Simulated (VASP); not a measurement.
# AlAs: a GW gap and what it depends on

How far does the GW correction to the gap of AlAs depend on the settings? The starting structure is a measured crystal structure from the Crystallography Open Database. Cell and atoms stay as given.

Method: GW on LDA orbitals, with plane waves and PAW data sets made for GW, in VASP 6.6.1.

## 1. The starting structure

It takes space group F-43m (No. 216, cubic). Conventional cell: a = 5.661 Å, b = 5.661 Å, c = 5.661 Å, α = 90.00°, β = 90.00°, γ = 90.00°. Nearest to As lie 4 Al at 2.45 Å. Al has 4 As at 2.45 Å nearest. Farther neighbours are not listed.

## 2. G0W0 (response cutoff 100 eV, 4×4×4 mesh)

It reads the orbitals and their derivatives (WAVECAR and WAVEDER) of a run with the empty bands, which follows a ground-state run; neither is shown.

The input, INCAR:

```
SYSTEM = AlAs
PREC = Accurate
ENCUT = 300
ISMEAR = 0
SIGMA = 0.01
LREAL = .FALSE.
GGA = CA
NBANDS = 104
ALGO = EVGW0
NELMGW = 1
ENCUTGW = 100
NOMEGA = 40
PRECFOCK = Fast
NBANDSGW = 12
LWAVE = .FALSE.
LCHARG = .FALSE.
```

The input, POSCAR:

```
AlAs
1.0
    0.0000000000      2.8304000000      2.8304000000
    2.8304000000      0.0000000000      2.8304000000
    2.8304000000      2.8304000000      0.0000000000
As Al
1 1
Direct
    0.7500000000      0.7500000000      0.7500000000
    0.0000000000      0.0000000000      0.0000000000
```

The input, KPOINTS:

```
Automatic mesh
0
Gamma
4 4 4
0 0 0
```

Potentials, in the order of the species: As_GW and Al_GW (LDA family, release 64).

Command:

```bash
$ mpirun -np 4 vasp_std
```

Output:

```text
[banner, memory and clock lines left out]
running    4 mpi-ranks, on    1 nodes
 distrk:  each k-point on    4 cores,    1 groups
 distr:  one band on    1 cores,    4 groups

 POSCAR found type information on POSCAR AsAl
 POSCAR found :  2 types and       2 ions
|                                                                             |
|           W    W    AA    RRRRR   N    N  II  N    N   GGGG   !!!           |
|           W    W   A  A   R    R  NN   N  II  NN   N  G    G  !!!           |
|           W    W  A    A  R    R  N N  N  II  N N  N  G       !!!           |
|           W WW W  AAAAAA  RRRRR   N  N N  II  N  N N  G  GGG   !            |
|           WW  WW  A    A  R   R   N   NN  II  N   NN  G    G                |
|           W    W  A    A  R    R  N    N  II  N    N   GGGG   !!!           |
|                                                                             |
|     The default for ENCUTGWSOFT is different in this version of VASP.       |
|     please manually set ENCUTGWSOFT =100 in the INCAR file.                 |
|                                                                             |

 LDA part: xc-table for (Slater(with rela. corr.)+CA(PZ))
 , standard interpolation
 found WAVECAR, reading the header
 POSCAR, INCAR and KPOINTS ok, starting setup
 FFT: planning ... GRIDC
 FFT: planning ... GRID_SOFT
 FFT: planning ... GRID
 reading WAVECAR
 the WAVECAR file was read successfully
 initial charge from wavefunction
 available memory per node:    182.71 GB, setting MAXMEM to    187090

 The Fermi energy was updated, please check that it is located mid-gap
 values below the HOMO (VB) or above the LUMO (CB) will cause erroneous energies
 E-fermi :   4.0754

 calculate exact exchange contribution
 the WAVEDER file was read successfully
energies w=
    0.000    0.000    0.551    0.000    1.099    0.000    1.640    0.000
    2.172    0.000    2.694    0.000    3.205    0.000    3.704    0.000
    4.192    0.000    4.670    0.000    5.140    0.000    5.603    0.000
    6.062    0.000    6.520    0.000    6.978    0.000    7.439    0.000
    7.908    0.000    8.388    0.000    8.882    0.000    9.395    0.000
    9.934    0.000   10.503    0.000   11.110    0.000   11.766    0.000
   12.480    0.000   13.269    0.000   14.149    0.000   15.146    0.000
   16.293    0.000   17.634    0.000   19.232    0.000   21.178    0.000
   23.611    0.000   26.749    0.000   30.955    0.000   36.890    0.000
   45.884    0.000   61.069    0.000   92.016    0.000  188.772    0.000
 responsefunction array rank=     116
 LDA part: xc-table for (Slater(with rela. corr.)+CA(PZ))
 , standard interpolation

 min. memory requirement per mpi rank     77.5 MB, per node    310.2 MB

 allocating  10 responsefunctions rank=   116
 shmem allocating  40 responsefunctions rank=   116
 response function shared by NCSHMEM nodes    1
 Doing           10  frequencies on each core in blocks of           40
NQ=   1    0.0000    0.0000    0.0000,
|.........|.........|.........|.........|.........|.........|.........|.........
 performed         71000 updates of chi_q(r,r)
 total number of BLAS operations          7.27 Gflops
NQ=   2    0.2500    0.0000    0.0000,
|.........|.........|.........|.........|.........|.........|.........|.........
 performed        212000 updates of chi_q(r,r)
 total number of BLAS operations         19.48 Gflops
NQ=   3    0.5000    0.0000    0.0000,
|.........|.........|.........|.........|.........|.........|.........|.........
 performed        333000 updates of chi_q(r,r)
 total number of BLAS operations         30.77 Gflops
NQ=   4    0.2500    0.2500    0.0000,
|.........|.........|.........|.........|.........|.........|.........|.........
 performed        474000 updates of chi_q(r,r)
 total number of BLAS operations         42.29 Gflops
NQ=   5    0.5000    0.2500    0.0000,
|.........|.........|.........|.........|.........|.........|.........|.........
 performed        669000 updates of chi_q(r,r)
 total number of BLAS operations         59.24 Gflops
NQ=   6   -0.2500    0.2500    0.0000,
|.........|.........|.........|.........|.........|.........|.........|.........
 performed        845000 updates of chi_q(r,r)
 total number of BLAS operations         72.49 Gflops
NQ=   7    0.5000    0.5000    0.0000,
|.........|.........|.........|.........|.........|.........|.........|.........
 performed        951000 updates of chi_q(r,r)
 total number of BLAS operations         82.39 Gflops
NQ=   8   -0.2500    0.5000    0.2500,
|.........|.........|.........|.........|.........|.........|.........|.........
 performed       1087000 updates of chi_q(r,r)
 total number of BLAS operations         95.09 Gflops
 resolving degeneracies of screened two electron integrals

 calculate QP shifts <psi_nk| G(iteration)W_0 |psi_nk>: iteration 1
 entering main loop
```

Run time: 17 s. Hardware: 4 MPI ranks of AMD EPYC 7R43, shared host; peak memory 0.46 GiB; 65 s of CPU time.

The logs omit lines about the potential files and the build; timing stands in the text.

OUTCAR, selected parts (step 2):

```text
ion  position               nearest neighbor table
   1  0.750  0.750  0.750-   2 2.45   2 2.45   2 2.45   2 2.45
   2  0.000  0.000  0.000-   1 2.45   1 2.45   1 2.45   1 2.45

  LATTYP: Found a face centered cubic cell.
 ALAT       =     5.6608000000

 Subroutine GETGRP returns: Found 24 space group operations
 (whereof 24 operations were pure point group operations)

The static configuration has the point symmetry T_d .

 Found      8 irreducible k-points:

   k-points           NKPTS =      8   k-points in BZ     NKDIM =     64   number of bands    NBANDS=    104

   dimension x,y,z NGX =    24 NGY =   24 NGZ =   24
   dimension x,y,z NGXF=    48 NGYF=   48 NGZF=   48

   ENCUT  =  300.0 eV  22.05 Ry    4.70 a.u.   5.65  5.65  5.65*2*pi/ulx,y,z

   NELECT =       8.0000    total number of electrons

  energy-cutoff  :      300.00
  volume of cell :       45.35
      direct lattice vectors                 reciprocal lattice vectors
     0.000000000  2.830400000  2.830400000    -0.176653477  0.176653477  0.176653477
     2.830400000  0.000000000  2.830400000     0.176653477 -0.176653477  0.176653477
     2.830400000  2.830400000  0.000000000     0.176653477  0.176653477 -0.176653477

 k-points in reciprocal lattice and weights: Automatic mesh
   0.00000000  0.00000000  0.00000000       0.016
   0.25000000  0.00000000  0.00000000       0.125
   0.50000000  0.00000000  0.00000000       0.062
   0.25000000  0.25000000  0.00000000       0.094
   0.50000000  0.25000000  0.00000000       0.375
  -0.25000000  0.25000000  0.00000000       0.188
   0.50000000  0.50000000  0.00000000       0.047
  -0.25000000  0.50000000  0.25000000       0.094

 E-fermi :   4.0754

 QP shifts <psi_nk| G(iteration)W_0 |psi_nk>: iteration 1
 for sc-GW calculations column KS-energies equals QP-energies in previous step
 and V_xc(KS)=  KS-energies - (<T + V_ion + V_H > + <T+V_H+V_ion>^1  + <V_x>^1)
 k-point   1 :       0.0000    0.0000    0.0000
  band No.  KS-energies  QP-energies   sigma(KS)   V_xc(KS)     V^pw_x(r,r')   Z            occupation Imag(sigma)
      1      -8.4758      -8.7954     -11.6419     -11.1550     -17.8924       0.6564       2.0000       1.1867
      2       3.4242       3.1222     -11.9117     -11.5145     -13.2710       0.7604       2.0000       0.1038
      3       3.4242       3.1222     -11.9117     -11.5145     -13.2710       0.7604       2.0000       0.1038
      4       3.4242       3.1222     -11.9117     -11.5145     -13.2710       0.7604       2.0000       0.1038
      5       5.2815       6.0319      -9.3590     -10.3367      -5.5777       0.7675       0.0000      -0.0835
      6       7.6373       8.0341      -8.8816      -9.4085      -4.5444       0.7531       0.0000      -0.1198
      7       7.6373       8.0341      -8.8816      -9.4085      -4.5444       0.7531       0.0000      -0.1198
      8       7.6373       8.0341      -8.8816      -9.4085      -4.5444       0.7531       0.0000      -0.1198
    ...

 k-point   2 :       0.2500    0.0000    0.0000
  band No.  KS-energies  QP-energies   sigma(KS)   V_xc(KS)     V^pw_x(r,r')   Z            occupation Imag(sigma)
      1      -7.8974      -8.1914     -11.7832     -11.3484     -17.8234       0.6761       2.0000       1.1188
      2      -0.0075      -0.3874     -11.0167     -10.4989     -13.3044       0.7337       2.0000       0.1718
      3       2.9411       2.6099     -11.7380     -11.3017     -13.1899       0.7591       2.0000       0.1062
      4       2.9411       2.6099     -11.7380     -11.3017     -13.1899       0.7591       2.0000       0.1062
      5       5.8932       6.4331      -8.9846      -9.6908      -5.0698       0.7646       0.0000      -0.0923
      6       8.2604       8.6607      -8.8803      -9.4125      -4.3834       0.7521       0.0000      -0.1376
      7       8.2604       8.6607      -8.8803      -9.4125      -4.3834       0.7521       0.0000      -0.1376
      8       9.7332      10.2729      -9.4568     -10.1816      -4.7543       0.7447       0.0000      -0.1852
    ...

 k-point   3 :       0.5000    0.0000    0.0000
  band No.  KS-energies  QP-energies   sigma(KS)   V_xc(KS)     V^pw_x(r,r')   Z            occupation Imag(sigma)
      1      -7.0518      -7.2816     -12.1320     -11.7983     -17.8601       0.6889       2.0000       0.9891
      2      -2.1966      -2.6683     -10.5206      -9.8477     -13.8602       0.7009       2.0000       0.3230
      3       2.5940       2.2361     -11.6975     -11.2241     -13.2812       0.7559       2.0000       0.1117
      4       2.5940       2.2361     -11.6975     -11.2241     -13.2812       0.7559       2.0000       0.1117
      5       5.4163       5.9289      -8.9164      -9.5840      -5.1224       0.7678       0.0000      -0.0869
      6       8.0288       8.3843      -8.5522      -9.0214      -4.1302       0.7577       0.0000      -0.1311
      7       8.0288       8.3843      -8.5522      -9.0214      -4.1302       0.7577       0.0000      -0.1311
      8      10.9765      11.1902      -7.6482      -7.9340      -2.4657       0.7479       0.0000      -0.2875
    ...

 k-point   4 :       0.2500    0.2500    0.0000
  band No.  KS-energies  QP-energies   sigma(KS)   V_xc(KS)     V^pw_x(r,r')   Z            occupation Imag(sigma)
      1      -7.6979      -7.9791     -11.8265     -11.4145     -17.7967       0.6825       2.0000       1.0950
      2       0.1658      -0.1611     -11.2444     -10.8000     -13.4549       0.7356       2.0000       0.1660
      3       2.0685       1.6813     -11.3887     -10.8744     -13.0543       0.7529       2.0000       0.1146
      4       2.0685       1.6813     -11.3887     -10.8744     -13.0543       0.7529       2.0000       0.1146
      5       5.8890       6.2080      -8.3522      -8.7682      -4.4124       0.7669       0.0000      -0.0987
      6       7.0750       7.5080      -8.7596      -9.3265      -4.6366       0.7639       0.0000      -0.1115
      7      10.1749      10.6381      -9.4004     -10.0283      -4.4384       0.7377       0.0000      -0.2049
      8      10.1749      10.6381      -9.4004     -10.0283      -4.4384       0.7377       0.0000      -0.2049
    ...

[... 4 further parts left out ...]
```

G0W0 (response cutoff 100 eV, 4×4×4 mesh): the quasiparticle gap on this mesh is 1.856 eV, +0.553 eV from the LDA gap on the same points, with 104 bands.

## 3. G0W0 (response cutoff 160 eV, 4×4×4 mesh)

It reads the orbitals and their derivatives (WAVECAR and WAVEDER) of a run with the empty bands, which follows a ground-state run; neither is shown.

Changes to INCAR since step 2:

```diff
@@ -7,6 +7,6 @@
 GGA = CA
-NBANDS = 104
+NBANDS = 212
 ALGO = EVGW0
 NELMGW = 1
-ENCUTGW = 100
+ENCUTGW = 160
 NOMEGA = 40
```

POSCAR is that of step 2.

KPOINTS is that of step 2.

Command:

```bash
$ mpirun -np 4 vasp_std
```

Output:

```text
[banner, memory and clock lines left out]
running    4 mpi-ranks, on    1 nodes
[...]
|                                                                             |
|           W    W    AA    RRRRR   N    N  II  N    N   GGGG   !!!           |
|           W    W   A  A   R    R  NN   N  II  NN   N  G    G  !!!           |
|           W    W  A    A  R    R  N N  N  II  N N  N  G       !!!           |
|           W WW W  AAAAAA  RRRRR   N  N N  II  N  N N  G  GGG   !            |
|           WW  WW  A    A  R   R   N   NN  II  N   NN  G    G                |
|           W    W  A    A  R    R  N    N  II  N    N   GGGG   !!!           |
|                                                                             |
|     The default for ENCUTGWSOFT is different in this version of VASP.       |
|     please manually set ENCUTGWSOFT =160 in the INCAR file.                 |
|                                                                             |

 LDA part: xc-table for (Slater(with rela. corr.)+CA(PZ))
[...]
total number of BLAS operations        223.80 Gflops
NQ=   4    0.2500    0.2500    0.0000,
|.........|.........|.........|.........|.........|.........|.........|.........
 performed        973000 updates of chi_q(r,r)
 total number of BLAS operations        318.35 Gflops
NQ=   5    0.5000    0.2500    0.0000,
|.........|.........|.........|.........|.........|.........|.........|.........
 performed       1374000 updates of chi_q(r,r)
 total number of BLAS operations        461.39 Gflops
NQ=   6   -0.2500    0.2500    0.0000,
|.........|.........|.........|.........|.........|.........|.........|.........
 performed       1734000 updates of chi_q(r,r)
 total number of BLAS operations        588.71 Gflops
NQ=   7    0.5000    0.5000    0.0000,
|.........|.........|.........|.........|.........|.........|.........|.........
 performed       1952000 updates of chi_q(r,r)
 total number of BLAS operations        674.84 Gflops
NQ=   8   -0.2500    0.5000    0.2500,
|.........|.........|.........|.........|.........|.........|.........|.........
 performed       2231000 updates of chi_q(r,r)
 total number of BLAS operations        771.57 Gflops
 resolving degeneracies of screened two electron integrals

 calculate QP shifts <psi_nk| G(iteration)W_0 |psi_nk>: iteration 1
 entering main loop
[key lines of the parts left out:]
E-fermi :   4.0754
```

Run time: 38 s. Hardware: 4 MPI ranks; peak memory 0.68 GiB; 2.5 min of CPU time.

From OUTCAR (step 3):

```text
 QP shifts <psi_nk| G(iteration)W_0 |psi_nk>: iteration 1
 for sc-GW calculations column KS-energies equals QP-energies in previous step
 and V_xc(KS)=  KS-energies - (<T + V_ion + V_H > + <T+V_H+V_ion>^1  + <V_x>^1)
 k-point   1 :       0.0000    0.0000    0.0000
  band No.  KS-energies  QP-energies   sigma(KS)   V_xc(KS)     V^pw_x(r,r')   Z            occupation Imag(sigma)
      1      -8.4758      -8.9036     -11.8064     -11.1550     -17.8924       0.6568       2.0000       1.1090
      2       3.4242       2.9607     -12.1243     -11.5145     -13.2710       0.7601       2.0000       0.0394
      3       3.4242       2.9607     -12.1243     -11.5145     -13.2710       0.7601       2.0000       0.0394
      4       3.4242       2.9607     -12.1243     -11.5145     -13.2710       0.7601       2.0000       0.0394
      5       5.2815       5.9160      -9.5090     -10.3367      -5.5777       0.7664       0.0000      -0.1359
      6       7.6373       7.9543      -8.9874      -9.4085      -4.5444       0.7528       0.0000      -0.1492
      7       7.6373       7.9543      -8.9874      -9.4085      -4.5444       0.7528       0.0000      -0.1492
      8       7.6373       7.9543      -8.9874      -9.4085      -4.5444       0.7528       0.0000      -0.1492
    ...

[... 1 part as in an earlier step ...]

[... 2 further parts left out ...]
[key lines of the parts left out:]
E-fermi :   4.0754
```

G0W0 (response cutoff 160 eV, 4×4×4 mesh): the quasiparticle gap on this mesh is 1.963 eV, +0.661 eV from the LDA gap on the same points, with 212 bands.

## 4. G0W0 (response cutoff 240 eV, 4×4×4 mesh)

It reads the orbitals and their derivatives (WAVECAR and WAVEDER) of a run with the empty bands, which follows a ground-state run; neither is shown.

Changes to INCAR since step 3:

```diff
@@ -7,6 +7,6 @@
 GGA = CA
-NBANDS = 212
+NBANDS = 384
 ALGO = EVGW0
 NELMGW = 1
-ENCUTGW = 160
+ENCUTGW = 240
 NOMEGA = 40
```

POSCAR is that of step 3.

KPOINTS is that of step 3.

Command:

```bash
$ mpirun -np 4 vasp_std
```

Output:

```text
[banner, memory and clock lines left out]
running    4 mpi-ranks, on    1 nodes
[...]
|                                                                             |
|           W    W    AA    RRRRR   N    N  II  N    N   GGGG   !!!           |
|           W    W   A  A   R    R  NN   N  II  NN   N  G    G  !!!           |
|           W    W  A    A  R    R  N N  N  II  N N  N  G       !!!           |
|           W WW W  AAAAAA  RRRRR   N  N N  II  N  N N  G  GGG   !            |
|           WW  WW  A    A  R   R   N   NN  II  N   NN  G    G                |
|           W    W  A    A  R    R  N    N  II  N    N   GGGG   !!!           |
|                                                                             |
|     The default for ENCUTGWSOFT is different in this version of VASP.       |
|     please manually set ENCUTGWSOFT =240 in the INCAR file.                 |
|                                                                             |

 LDA part: xc-table for (Slater(with rela. corr.)+CA(PZ))
[...]
total number of BLAS operations       1466.82 Gflops
NQ=   4    0.2500    0.2500    0.0000,
|.........|.........|.........|.........|.........|.........|.........|.........
 performed       1772000 updates of chi_q(r,r)
 total number of BLAS operations       2058.95 Gflops
NQ=   5    0.5000    0.2500    0.0000,
|.........|.........|.........|.........|.........|.........|.........|.........
 performed       2501000 updates of chi_q(r,r)
 total number of BLAS operations       2910.08 Gflops
NQ=   6   -0.2500    0.2500    0.0000,
|.........|.........|.........|.........|.........|.........|.........|.........
 performed       3156000 updates of chi_q(r,r)
 total number of BLAS operations       3663.17 Gflops
NQ=   7    0.5000    0.5000    0.0000,
|.........|.........|.........|.........|.........|.........|.........|.........
 performed       3553000 updates of chi_q(r,r)
 total number of BLAS operations       4141.68 Gflops
NQ=   8   -0.2500    0.5000    0.2500,
|.........|.........|.........|.........|.........|.........|.........|.........
 performed       4060000 updates of chi_q(r,r)
 total number of BLAS operations       4728.41 Gflops
 resolving degeneracies of screened two electron integrals

 calculate QP shifts <psi_nk| G(iteration)W_0 |psi_nk>: iteration 1
 entering main loop
[key lines of the parts left out:]
E-fermi :   4.0754
```

The job ended after 1.7 min (4 MPI ranks; peak memory 1.2 GiB).

Parts of OUTCAR (step 4):

```text
 QP shifts <psi_nk| G(iteration)W_0 |psi_nk>: iteration 1
 for sc-GW calculations column KS-energies equals QP-energies in previous step
 and V_xc(KS)=  KS-energies - (<T + V_ion + V_H > + <T+V_H+V_ion>^1  + <V_x>^1)
 k-point   1 :       0.0000    0.0000    0.0000
  band No.  KS-energies  QP-energies   sigma(KS)   V_xc(KS)     V^pw_x(r,r')   Z            occupation Imag(sigma)
      1      -8.4758      -8.9717     -11.9119     -11.1550     -17.8924       0.6552       2.0000       0.9975
      2       3.4242       2.8723     -12.2420     -11.5145     -13.2710       0.7587       2.0000      -0.0477
      3       3.4242       2.8723     -12.2420     -11.5145     -13.2710       0.7587       2.0000      -0.0477
      4       3.4242       2.8723     -12.2420     -11.5145     -13.2710       0.7587       2.0000      -0.0477
      5       5.2815       5.8401      -9.6090     -10.3367      -5.5777       0.7676       0.0000      -0.2056
      6       7.6373       7.9150      -9.0400      -9.4085      -4.5444       0.7537       0.0000      -0.1968
      7       7.6373       7.9150      -9.0400      -9.4085      -4.5444       0.7537       0.0000      -0.1968
      8       7.6373       7.9150      -9.0400      -9.4085      -4.5444       0.7537       0.0000      -0.1968
    ...

[... 1 part as in an earlier step ...]

[... 2 further parts left out ...]
[key lines of the parts left out:]
E-fermi :   4.0754
```

G0W0 (response cutoff 240 eV, 4×4×4 mesh): the quasiparticle gap on this mesh is 2.020 eV, +0.717 eV from the LDA gap on the same points, with 384 bands.

[end of part 1 of 2]

[Lines on the potential files, build, host, timing and source positions are cut from VASP's logs without a mark.]

[Logs are printed without paths, hosts, clocks, repeated set-up lines and the standing remarks that a program may print on its own settings, such as how far it seeks lower states.]

[Hosts, paths, dates, database ids (printed as entryN), source tags and the programs' standing remarks are cut or masked in the printed files.]
